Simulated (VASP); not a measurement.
# ZrZn (Pm-3m) in VASP: notebook

The runs below take ZrZn through single point, with r2SCAN.

Program: VASP 6.6.1. These are calculated values, not measurements. Logs are shortened: lines on timing, memory, paths and dates and some standing lists are left out, and cuts for length are marked.

### Step 1. Starting point

The structure is cubic, space group Pm-3m (No. 221). Conventional cell: a = 3.323 Å, b = 3.323 Å, c = 3.323 Å, α = 90.00°, β = 90.00°, γ = 90.00°. Around Zr (site symmetry m-3m) lie 8 Zn at 2.88 Å. Zn (site symmetry m-3m) is surrounded by 8 Zr at 2.88 Å.

### Step 2. Single point, r2SCAN

POSCAR

```
ZrZn
1.0
    3.3233905690      0.0000000000      0.0000000000
    0.0000000000      3.3233905690      0.0000000000
    0.0000000000      0.0000000000      3.3233905690
Zr Zn
1 1
Direct
    0.5000000000      0.5000000000      0.5000000000
    0.0000000000      0.0000000000      0.0000000000
```

INCAR.step1

```
  PREC = Accurate
  ENCUT = 520
  ISMEAR = 0
  SIGMA = 0.1
  LREAL = False
  LASPH = True
  NELM = 80
  NBANDS = 19
  GGA = PE
  ALGO = Normal
  EDIFF = 1E-4
  LWAVE = True
  LCHARG = False
```

INCAR.step2

```
  PREC = Accurate
  ENCUT = 520
  EDIFF = 1E-7
  ISMEAR = 0
  SIGMA = 0.1
  LREAL = False
  LASPH = True
  NELM = 80
  ALGO = Normal
  ISIF = 2
  LWAVE = False
  LCHARG = False
  METAGGA = R2SCAN
  LMIXTAU = True
  NBANDS = 19
  ISTART = 1
```

KPOINTS

```
regular mesh
0
Gamma
  12 12 12
```

Potentials or basis: VASP PAW PBE potentials, release 64 (Zr_sv, Zn).

Started as:

```console
$ cat potpaw_PBE.64/Zr_sv/POTCAR potpaw_PBE.64/Zn/POTCAR > POTCAR
$ cp INCAR.step1 INCAR
$ mpirun -np 1 vasp_std > vasp.out
$ cp INCAR.step2 INCAR
$ mpirun -np 1 vasp_std > vasp.out
```

OUTCAR:

```text
PREC = Accurate
   ENCUT = 520
   EDIFF = 1E-7
   ISMEAR = 0
   LREAL = False
   LASPH = True
   NELM = 80
   ISIF = 2
   METAGGA = R2SCAN
   ISTART = 1

 ion  position               nearest neighbor table
   1  0.500  0.500  0.500-   2 2.88   2 2.88   2 2.88   2 2.88   2 2.88   2 2.88   2 2.88   2 2.88

   2  0.000  0.000  0.000-   1 2.88   1 2.88   1 2.88   1 2.88   1 2.88   1 2.88   1 2.88   1 2.88

  LATTYP: Found a simple cubic cell.
 ALAT       =     3.3233905690

  Lattice vectors:

 A1 = (   3.3233905690,   0.0000000000,   0.0000000000)
 A2 = (   0.0000000000,   3.3233905690,   0.0000000000)
 A3 = (   0.0000000000,   0.0000000000,   3.3233905690)

Analysis of symmetry for initial positions (statically):
=====================================================================
 Subroutine PRICEL returns:
 Original cell was already a primitive cell.

 Routine SETGRP: Setting up the symmetry group for a
 simple cubic supercell.

 Subroutine GETGRP returns: Found 48 space group operations
 (whereof 48 operations were pure point group operations)
 out of a pool of 48 trial point group operations.

The static configuration has the point symmetry O_h .

Analysis of symmetry for dynamics (positions and initial velocities):
=====================================================================
 Subroutine PRICEL returns:
 Original cell was already a primitive cell.

 Routine SETGRP: Setting up the symmetry group for a
 simple cubic supercell.

 Subroutine GETGRP returns: Found 48 space group operations
 (whereof 48 operations were pure point group operations)
 out of a pool of 48 trial point group operations.

The dynamic configuration has the point symmetry O_h .

 Subroutine INISYM returns: Found 48 space group operations
 (whereof 48 operations are pure point group operations),
 and found     1 'primitive' translations

----------------------------------------------------------------------------------------

                                     Primitive cell

  volume of cell :      36.7066

  direct lattice vectors                    reciprocal lattice vectors
     3.323390569  0.000000000  0.000000000     0.300897526  0.000000000  0.000000000
     0.000000000  3.323390569  0.000000000     0.000000000  0.300897526  0.000000000
     0.000000000  0.000000000  3.323390569     0.000000000  0.000000000  0.300897526

  length of vectors
     3.323390569  3.323390569  3.323390569     0.300897526  0.300897526  0.300897526

  position of ions in fractional coordinates (direct lattice)
     0.500000000  0.500000000  0.500000000
     0.000000000  0.000000000  0.000000000

  ion indices of the primitive-cell ions
   primitive index   ion index
                 1           1
                 2           2

----------------------------------------------------------------------------------------

 KPOINTS: regular mesh

Automatic generation of k-mesh.
 Grid dimensions read from file:
 generate k-points for:   12   12   12

 Generating k-lattice:

  Cartesian coordinates                     Fractional coordinates (reciprocal lattice)
     0.025074794  0.000000000  0.000000000     0.083333333  0.000000000  0.000000000
     0.000000000  0.025074794  0.000000000     0.000000000  0.083333333  0.000000000
     0.000000000  0.000000000  0.025074794     0.000000000  0.000000000  0.083333333

  Length of vectors
     0.025074794  0.025074794  0.025074794

  Shift w.r.t. Gamma in fractional coordinates (k-lattice)
     0.000000000  0.000000000  0.000000000

 Subroutine IBZKPT returns following result:
 ===========================================

 Found     84 irreducible k-points:

 Following reciprocal coordinates:
            Coordinates               Weight
  0.000000  0.000000  0.000000      1.000000
  0.083333  0.000000  0.000000      6.000000
  0.166667  0.000000  0.000000      6.000000
  0.250000  0.000000  0.000000      6.000000
  0.333333  0.000000  0.000000      6.000000
  0.416667  0.000000  0.000000      6.000000
[... 16 lines left out ...]
  0.333333  0.333333  0.000000     12.000000
  0.416667  0.333333  0.000000     24.000000
 [... further k-points ...]
   k-points           NKPTS =     84   k-points in BZ     NKDIM =     84   number of bands    NBANDS=     19
   number of dos      NEDOS =    301   number of ions     NIONS =      2
   total plane-waves  NPLWV =  21952
   dimension x,y,z NGX =    28 NGY =   28 NGZ =   28
   dimension x,y,z NGXF=    56 NGYF=   56 NGZF=   56
   ions per type =               1   1
   NGX,Y,Z   is equivalent  to a cutoff of  14.01, 14.01, 14.01 a.u.
   NGXF,Y,Z  is equivalent  to a cutoff of  28.01, 28.01, 28.01 a.u.
 SYSTEM =  unknown system
   PREC   = accura    normal or accurate (medium, high low for compatibility)
   ISTART =      1    job   : 0-new  1-cont  2-samecut
   ICHARG =      0    charge: 1-file 2-atom 10-const
   ISPIN  =      1    spin polarized calculation?
   LNONCOLLINEAR =      F non collinear calculations
   LSORBIT =      F    spin-orbit coupling
   LASPH  =      T    aspherical Exc in radial PAW
   ENCUT  =  520.0 eV  38.22 Ry    6.18 a.u.   6.18  6.18  6.18*2*pi/ulx,y,z
   NELM   =     80;   NELMIN=  2; NELMDL=  0     # of ELM steps
   EDIFF  = 0.1E-06   stopping-criterion for ELM
   LREAL  =      F    real-space projection
   EDIFFG = 0.1E-05   stopping-criterion for IOM
   NSW    =      0    number of steps for IOM
   IBRION =     -1    ionic relax: 0-MD 1-quasi-New 2-CG
   NFREE  =      0    steps in history (QN), initial steepest desc. (CG)
   ISIF   =      2    stress and relaxation
   ISYM   =      2    0-nonsym 1-usesym 2-fastsym
   POTIM  = 0.5000    time-step for ionic-motion
   TEBEG  =    0.0;   TEEND  =   0.0 temperature during run
   PSTRESS=    0.0 pullay stress
   NELECT =      24.0000    total number of electrons
   NUPDOWN=      -1.0000    fix difference up-down
   EMIN   =  10.00;   EMAX   =-10.00  energy-range for DOS
   EFERMI =   0.00;   METHOD = LEGACY
   ISMEAR =     0;   SIGMA  =   0.10  broadening in eV -4-tet -1-fermi 0-gaus
   EFERMI_NEDOS =   21; number of points for ismear=-14 and -15
   IALGO  =     38    algorithm
   IMIX   =      4    mixing-type and parameters
     AMIX     =   0.40;   BMIX     =  1.00
     AMIX_MAG =   1.60;   BMIX_MAG =  1.00
  volume/ion in A,a.u.               =      18.35       123.85
  Fermi-wavevector in a.u.,A,eV,Ry     =   1.420901  2.685114 27.469619  2.018960
  Thomas-Fermi vector in A             =   2.541768
   LORBIT       =      0    0 simple, 1 ext, 2 COOP (PROOUT), +10 PAW based schemes
   METAGGA = R2SCAN    functional components
   LHFCALC =     F    Hartree Fock is set to
   AEXX    =    0.0000 exact exchange contribution
   IVDW    =     0    specifies the selected vdW correction
   LEPSILON=     F    determine dielectric tensor
   LRPA    =     F    only Hartree local field effects (RPA)
 non-spin polarized calculation
 Gauss-broadening in eV      SIGMA  =   0.10
  energy-cutoff  :      520.00
  volume of cell :       36.71
 maximum number of plane-waves:      1021
 NGX is ok and might be reduce to    28
   NGX = 13   NGY = 13   NGZ = 13

 number of electron      23.9999998 magnetization

 Free energy of the ion-electron system (eV)
  ---------------------------------------------------
  ext. energy  EPLUGINS =         0.00000000
  ---------------------------------------------------
  free energy    TOTEN  =       -32.30896502 eV

  energy without entropy =      -32.30823069  energy(sigma->0) =      -32.30859785

 E-fermi :   6.8911     XC(G=0): -12.5175

 val. band max:        6.7469054323   @ k =   0.5000   0.3333   0.0000
 cond. band min:       6.9582918691   @ k =   0.5000   0.2500   0.0000
 fundamental gap:      0.2113864368
 Fermi energy:         6.8911343390

 k-point     1 :       0.0000    0.0000    0.0000
  band No.  band energies     occupation
      1     -43.7422      2.00000
      2     -20.8939      2.00000
      3     -20.8939      2.00000
      4     -20.8939      2.00000
      5      -1.4957      2.00000
      6      -0.7857      2.00000
[... 11 lines left out ...]
     18      12.6809      0.00000
     19      19.2136      0.00000

 k-point     2 :       0.0833    0.0000    0.0000
  band No.  band energies     occupation
      1     -43.7399      2.00000
      2     -20.9234      2.00000
      3     -20.8915      2.00000
      4     -20.8915      2.00000
      5      -1.3709      2.00000
      6      -0.7757      2.00000
[... 11 lines left out ...]
     18      13.2235      0.00000
     19      19.5564      0.00000

 k-point     3 :       0.1667    0.0000    0.0000
  band No.  band energies     occupation
      1     -43.7336      2.00000
      2     -21.0034      2.00000
      3     -20.8849      2.00000
      4     -20.8849      2.00000
      5      -1.0140      2.00000
      6      -0.7483      2.00000
[... 11 lines left out ...]
     18      14.2804      0.00000
     19      18.7017      0.00000

 k-point     4 :       0.2500    0.0000    0.0000
  band No.  band energies     occupation
      1     -43.7249      2.00000
      2     -21.1108      2.00000
      3     -20.8759      2.00000
      4     -20.8759      2.00000
      5      -0.7107      2.00000
      6      -0.6757      2.00000
[... 11 lines left out ...]
     18      15.4853      0.00000
     19      17.5639      0.00000

 k-point     5 :       0.3333    0.0000    0.0000
  band No.  band energies     occupation
      1     -43.7162      2.00000
      2     -21.2162      2.00000
      3     -20.8669      2.00000
      4     -20.8669      2.00000
      5      -0.6729      2.00000
      6      -0.5807      2.00000
[... 11 lines left out ...]
     18      16.7682      0.00000
     19      16.7682      0.00000

 k-point     6 :       0.4167    0.0000    0.0000
  band No.  band energies     occupation
      1     -43.7099      2.00000
      2     -21.2922      2.00000
      3     -20.8604      2.00000
      4     -20.8604      2.00000
      5      -0.6450      2.00000
      6      -0.5250      2.00000
[... 11 lines left out ...]
     18      18.1183      0.00000
     19      18.1183      0.00000

 k-point     7 :       0.5000    0.0000    0.0000
  band No.  band energies     occupation
      1     -43.7075      2.00000
      2     -21.3198      2.00000
      3     -20.8579      2.00000
      4     -20.8579      2.00000
      5      -0.6348      2.00000
      6      -0.5055      2.00000
[... 11 lines left out ...]
     18      18.3275      0.00000
     19      19.4593      0.00000

 k-point     8 :       0.0833    0.0833    0.0000
  band No.  band energies     occupation
      1     -43.7376      2.00000
      2     -20.9231      2.00000
      3     -20.9187      2.00000
      4     -20.8891      2.00000
      5      -1.2499      2.00000
      6      -0.7596      2.00000
[... 256 lines left out ...]
 k-point    20 :       0.3333    0.2500    0.0000
  band No.  band energies     occupation
      1     -43.6995      2.00000
      2     -21.1872      2.00000
      3     -21.0716      2.00000
      4     -20.8480      2.00000
      5      -0.6638      2.00000
      6      -0.5934      2.00000
[... 11 lines left out ...]
     18      17.1190      0.00000
     19      17.4276      0.00000

 k-point    21 :       0.4167    0.2500    0.0000
  band No.  band energies     occupation
      1     -43.6933      2.00000
      2     -21.2603      2.00000
      3     -21.0624      2.00000
      4     -20.8412      2.00000
      5      -0.6554      2.00000
      6      -0.6130      2.00000
[... 11 lines left out ...]
     18      16.5225      0.00000
     19      17.6884      0.00000

 k-point    22 :       0.5000    0.2500    0.0000
  band No.  band energies     occupation
      1     -43.6910      2.00000
      2     -21.2868      2.00000
      3     -21.0590      2.00000
      4     -20.8387      2.00000
      5      -0.6510      2.00000
      6      -0.6213      2.00000
[... 11 lines left out ...]
     18      16.0567      0.00000
     19      17.7631      0.00000

 k-point    23 :       0.3333    0.3333    0.0000
  band No.  band energies     occupation
      1     -43.6911      2.00000
      2     -21.1782      2.00000
      3     -21.1657      2.00000
      4     -20.8385      2.00000
      5      -0.6798      2.00000
      6      -0.6410      2.00000
[... 11 lines left out ...]
     18      16.5271      0.00000
     19      17.2747      0.00000

 k-point    24 :       0.4167    0.3333    0.0000
  band No.  band energies     occupation
      1     -43.6849      2.00000
      2     -21.2442      2.00000
      3     -21.1609      2.00000
      4     -20.8316      2.00000
      5      -0.6933      2.00000
      6      -0.6718      2.00000
[... 11 lines left out ...]
     18      15.8606      0.00000
     19      17.0277      0.00000

 [... further k-points ...]
[... 5 lines left out ...]
  --------------------------------------------------------------------------------------
  -------------------------------------------------------------------------------------
  Total        0.0246809      0.0246809      0.0246809     -0.0000000      0.0000000     -0.0000000
  in kB        1.0772779      1.0772779      1.0772779     -0.0000000      0.0000000     -0.0000000
  external PRESSURE =       1.0772779 kB  Pullay stress =       0.0000000 kB

 VOLUME and BASIS-vectors are now :
 -----------------------------------------------------------------------------
  energy-cutoff  :      520.00
  volume of cell :       36.71
      direct lattice vectors                 reciprocal lattice vectors
     3.323390569  0.000000000  0.000000000     0.300897526  0.000000000  0.000000000
     0.000000000  3.323390569  0.000000000     0.000000000  0.300897526  0.000000000
     0.000000000  0.000000000  3.323390569     0.000000000  0.000000000  0.300897526

 POSITION                                       TOTAL-FORCE (eV/Angst)
 -----------------------------------------------------------------------------------
      1.66170      1.66170      1.66170         0.000000      0.000000      0.000000
      0.00000      0.00000      0.00000         0.000000      0.000000      0.000000
 -----------------------------------------------------------------------------------
    total drift:                               -0.000000      0.000000      0.000000

  FREE ENERGIE OF THE ION-ELECTRON SYSTEM (eV)
  ---------------------------------------------------
  free  energy   TOTEN  =       -32.3089650158 eV

  energy  without entropy=      -32.3082306850  energy(sigma->0) =      -32.30859785
```

Wall time 83 s (1 thread of Intel Xeon 6975P-C (Granite Rapids), shared host); peak memory 0.2 GiB.

What came out:

- Free energy: -32.3090 eV
- Pressure: 0.1 GPa
- Band gap on the k mesh: none (metal or under the smearing width)

Caveat: the PAW data sets were made with another functional, which shifts forces and pressure a little.

### Step 3. Single point, r2SCAN

POSCAR is that of step 2.

INCAR.step1

```
SYSTEM = ZrZn
  ALGO = Normal
  EDIFF = 1E-4
  ENCUT = 520
  GGA = PE
  ISMEAR = 0
  LASPH = .TRUE.
  LCHARG = .FALSE.
  LREAL = .FALSE.
  LWAVE = .TRUE.
  NBANDS = 19
  NELM = 60
  PREC = Accurate
  SIGMA = 0.1
```

INCAR.step2

```
SYSTEM = ZrZn
  ALGO = Normal
  EDIFF = 1E-6
  ENCUT = 520
  ISIF = 2
  ISMEAR = 0
  ISTART = 1
  LASPH = .TRUE.
  LCHARG = .TRUE.
  LELF = .TRUE.
  LMIXTAU = .TRUE.
  LREAL = .FALSE.
  LVHAR = .TRUE.
  LWAVE = .FALSE.
  METAGGA = R2SCAN
  NBANDS = 19
  NELM = 60
  PREC = Accurate
  SIGMA = 0.1
```

KPOINTS

```
k-points
0
G
  12 12 12
  0 0 0
```

Potentials or basis: VASP PAW PBE potentials, release 64 (Zr_sv, Zn).

Started as:

```console
$ cat potpaw_PBE.64/Zr_sv/POTCAR potpaw_PBE.64/Zn/POTCAR > POTCAR
$ cp INCAR.step1 INCAR
$ mpirun -np 1 vasp_std > vasp.out
$ cp INCAR.step2 INCAR
$ mpirun -np 1 vasp_std > vasp.out
```

Wall time 88 s (1 thread of Intel Xeon 6975P-C (Granite Rapids), shared host); peak memory 0.2 GiB.

It converged, with:

- Free energy: -32.3090 eV
- Pressure: 0.1 GPa
- Band gap on the k mesh: none (metal or under the smearing width)

Levels at points of the mesh, in eV from the Fermi level:
```csv
k point,band 8,band 9,band 10,band 11,band 12,band 13,band 14,band 15,band 16,band 17
"(0.00, 0.00, 0.00)",-7.28,-7.28,-7.28,-0.99,-0.99,3.79,3.79,3.79,5.79,5.79
"(0.50, 0.00, 0.00)",-7.33,-7.24,-4.54,-4.37,-0.66,0.87,0.87,3.86,5.39,9.02
"(0.50, 0.50, 0.00)",-7.44,-7.08,-4.56,-0.46,-0.46,-0.45,2.29,2.29,5.04,7.35
"(0.50, 0.50, 0.50)",-7.08,-7.08,-2.88,-2.88,-2.88,0.57,5.18,5.18,6.03,6.03
```

Caveat: the PAW data sets were made with another functional, which shifts forces and pressure a little.

(Part 1 of 2 ends here.)
